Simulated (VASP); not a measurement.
A run of VASP 6.6.1 is set up as follows.

The input INCAR:

```
SYSTEM = TaAl3
PREC = Accurate
ENCUT = 520
EDIFF = 1E-6
ISMEAR = 1
SIGMA = 0.15
LREAL = .FALSE.
LASPH = .TRUE.
NELM = 100
ALGO = Fast
ISIF = 2
LWAVE = .FALSE.
LCHARG = .FALSE.
GGA = PE
NBANDS = 18
```

File KPOINTS:

```
regular mesh
0
G
  4 4 4
  0 0 0
```

File POSCAR:

```
TaAl3
1.0
    0.0000000000      3.8571800000      0.0000000000
    3.8571800000      0.0000000000      0.0000000000
    1.9285900000      1.9285900000     -4.2878640000
Ta Al
1 3
Direct
    0.5003932419      0.5020403001      0.0001105446
    0.0089450816     -0.0171229266     -0.0062816824
    0.7499274886      0.2635516908      0.4913686628
    0.2384899188      0.7398880906      0.5141706920
```

Potentials or basis: VASP PAW PBE potentials, release 64 (Ta_pv, Al).

Launch:

```sh
$ cat potpaw_PBE.64/Ta_pv/POTCAR potpaw_PBE.64/Al/POTCAR > POTCAR
$ mpirun -np 1 vasp_std > vasp.out
```

Task: Estimate the band gap on the k mesh.

Result: None (metal or under the smearing width).

Task: Estimate the largest force.

Result: 0.921 eV/Å.

Task: What does it give for the pressure?

Result: 0.5 GPa.

Stress tensor (GPa, compression positive):
```
 0.65 -0.13  0.15
-0.13  0.55  0.04
 0.15  0.04  0.42
```

Caveat: the k mesh is coarse (spacing up to 0.45 Å⁻¹), so the values aren't converged. Spin-orbit coupling is left out, which matters for the levels of Ta.

The PBE single point behind this (4 atoms in its input) needed 38 s on one MPI rank of Intel Xeon Platinum 8488C (Sapphire Rapids). The host was shared with other jobs.
